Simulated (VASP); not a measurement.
# A VASP 6.6.1 single-point calculation on CsGeBr3

INCAR

```
LCHARG = .FALSE.
IBRION = -1
PREC = Accurate
LASPH = .TRUE.
NBANDS = 30
EDIFF = 1E-7
GGA = PE
LREAL = .FALSE.
ENCUT = 520
NSW = 0
SIGMA = 0.02
ISIF = 2
NELM = 86
ISMEAR = -5
LWAVE = .FALSE.
```

KPOINTS

```
KPOINTS created by Atomic Simulation Environment
0
Gamma
2 1 1
0 0 0
```

POSCAR

```
Cs Ge Br
 1.0000000000000000
     3.9788867884865589    2.2972113584077603    3.3461538627000000
    -3.9788867884865589    2.2972113584077603    3.3461538627000000
     0.0000000000000000   -4.5944227168155205    3.3461538627000000
 Cs  Ge  Br
   1   1   3
Cartesian
  0.0000000000000000 -0.0000000000000000  0.0104674944696863
 -0.0000000000000000  0.0000000000000001  4.7819767285479458
 -1.8834967842599262 -1.0874373754102633  3.4819801559060561
 -0.0000000000000001  2.1748747508205271  3.4819801559060566
  1.8834967842599262 -1.0874373754102635  3.4819801559060561
```

The recommended PBE PAW datasets give the neutral cell 44 valence electrons.

Command

```
mpirun -np 1 vasp_std
```

Standard output (part)

```
POSCAR found type information on POSCAR CsGeBr
 POSCAR found :  3 types and       5 ions
 LDA part: xc-table for (Slater+PW92), standard interpolation
|     Your reciprocal lattice and k-lattice belong to different lattice       |
|     classes:                                                                |
|        The reciprocal lattice is rhombohedral (trigonal),                   |
|        whereas your k-lattice is base-centered monoclinic.                  |
|     Results are often still useful ...                                      |
|     EEEEEEE  RRRRRR   RRRRRR   OOOOOOO  RRRRRR      ###     ###     ###     |
|     E        R     R  R     R  O     O  R     R     ###     ###     ###     |
|     E        R     R  R     R  O     O  R     R     ###     ###     ###     |
|     EEEEE    RRRRRR   RRRRRR   O     O  RRRRRR       #       #       #      |
|     E        R    R   R    R   O     O  R    R      ###     ###     ###     |
|     EEEEEEE  R     R  R     R  OOOOOOO  R     R     ###     ###     ###     |
|     IBZKPT: tetrahedron method fails for NKPT<4. NKPT = 2                   |
|       ---->  I REFUSE TO CONTINUE WITH THIS SICK JOB ... BYE!!! <----       |
```

VASP stopped before the first electronic step.

Q: What is wrong with this input?

A: Tetrahedra on too few k points. VASP stopped before the first electronic step.

Timing: the VASP run behind this (5 atoms in its input) lasted 0.8 s of wall time on one MPI rank of Intel Xeon Platinum 8488C. The host was shared with other jobs, which can slow a run.
